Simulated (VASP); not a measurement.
## Sn2Ir: single point with PBE

Crystal: Sn2Ir.

```
CELL_PARAMETERS angstrom
0.00000 3.06990 3.37689
3.06990 0.00000 3.37689
3.06990 3.06990 0.00000
ATOMIC_POSITIONS crystal
Sn 0.25000 0.25000 0.25000
Sn 0.75000 0.75000 0.75000
Ir 0.00000 0.00000 0.00000
```

* Program: VASP 6.6.1
* Task: single point
* Functional: PBE
* Potentials or basis: VASP PAW PBE potentials, release 64 (Sn_d, Ir)
* Cutoff: 520 eV
* k mesh: 6 × 6 × 6
* Occupations: fermi-dirac, width 0.15 eV
* Spin: no spin polarisation

- Pressure: 5.9 GPa
- Band gap on the k mesh: none (metal or under the smearing width)

Stress tensor (GPa, compression positive):
```
8.59 0.00 0.00
0.00 8.59 0.00
0.00 0.00 0.39
```

Levels at points of the mesh, in eV from the Fermi level:
```csv
k point,band 15,band 16,band 17,band 18,band 19,band 20,band 21,band 22,band 23,band 24
"(0.00, 0.00, 0.00)",-2.41,-2.15,-2.02,2.03,3.39,3.39,4.14,4.15,4.15,4.79
"(0.50, 0.00, 0.00)",-2.95,-2.11,-2.05,-0.48,0.17,1.49,2.38,4.14,4.15,8.58
"(0.50, 0.50, 0.00)",-2.77,-2.56,-2.56,-2.45,-1.93,1.52,3.66,7.29,8.18,8.18
"(0.50, 0.00, 0.50)",-2.85,-2.64,-2.26,-2.21,-1.94,1.08,3.14,7.30,8.75,9.11
```

Wall time 40 s on 1 thread of Intel(R) Xeon(R) Platinum 8488C (Sapphire Rapids), on a shared host, peak memory 0.22 GiB.

Spin-orbit coupling is left out, which matters for the levels of Ir.
